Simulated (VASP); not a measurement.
A run of VASP 6.6.1 is set up as follows.

Contents of INCAR:

```
SYSTEM = ScCo
ALGO = Normal ; EDIFF = 1E-7
ENCUT = 520 ; ISIF = 2
ISMEAR = 1 ; ISPIN = 2
LASPH = .TRUE. ; LCHARG = .TRUE.
LMAXMIX = 4 ; LMIXTAU = .TRUE.
LORBIT = 11 ; LREAL = .FALSE.
LVHAR = .TRUE. ; LWAVE = .FALSE.
MAGMOM = 2 -1 0 0 ; METAGGA = R2SCAN
NELM = 150 ; PREC = Accurate
SIGMA = 0.1
```

The input KPOINTS:

```
k-points
0
G
  6 6 9
  0 0 0
```

Contents of POSCAR:

```
ScCo
4.3876
    0.707105203186      0.707105203186      0.000000000000
   -0.707105203186      0.707105203186      0.000000000000
    0.000000000000      0.000000000000      0.707105203186
Co Sc
2 2
Direct
    0.0000000000      0.0000000000      0.0000000000
    0.5000000000      0.5000000000      0.0000000000
    0.5000000000      0.0000000000      0.5000000000
    0.0000000000      0.5000000000      0.5000000000
```

Potentials or basis: VASP PAW PBE potentials, release 64 (Co, Sc_sv).

Run with:

```bash
$ cat potpaw_PBE.64/Co/POTCAR potpaw_PBE.64/Sc_sv/POTCAR > POTCAR
$ mpirun -np 1 vasp_std > vasp.out
```

(1) Estimate the pressure.

(2) Predict the net moment.

(3) What does it give for the site moments?

Answers

(1) 2.4 GPa.

(2) 0.15 μB per cell.

(3) Co +0.98, -0.33; Sc -0.14 μB.

Caveat: the PAW data sets were made with another functional, which shifts forces and pressure a little.

Timing: the VASP run behind this (4 atoms in its input) took 7.1 min of wall time on one MPI rank of Intel Xeon 6975P-C (Granite Rapids). The host was shared with other jobs.
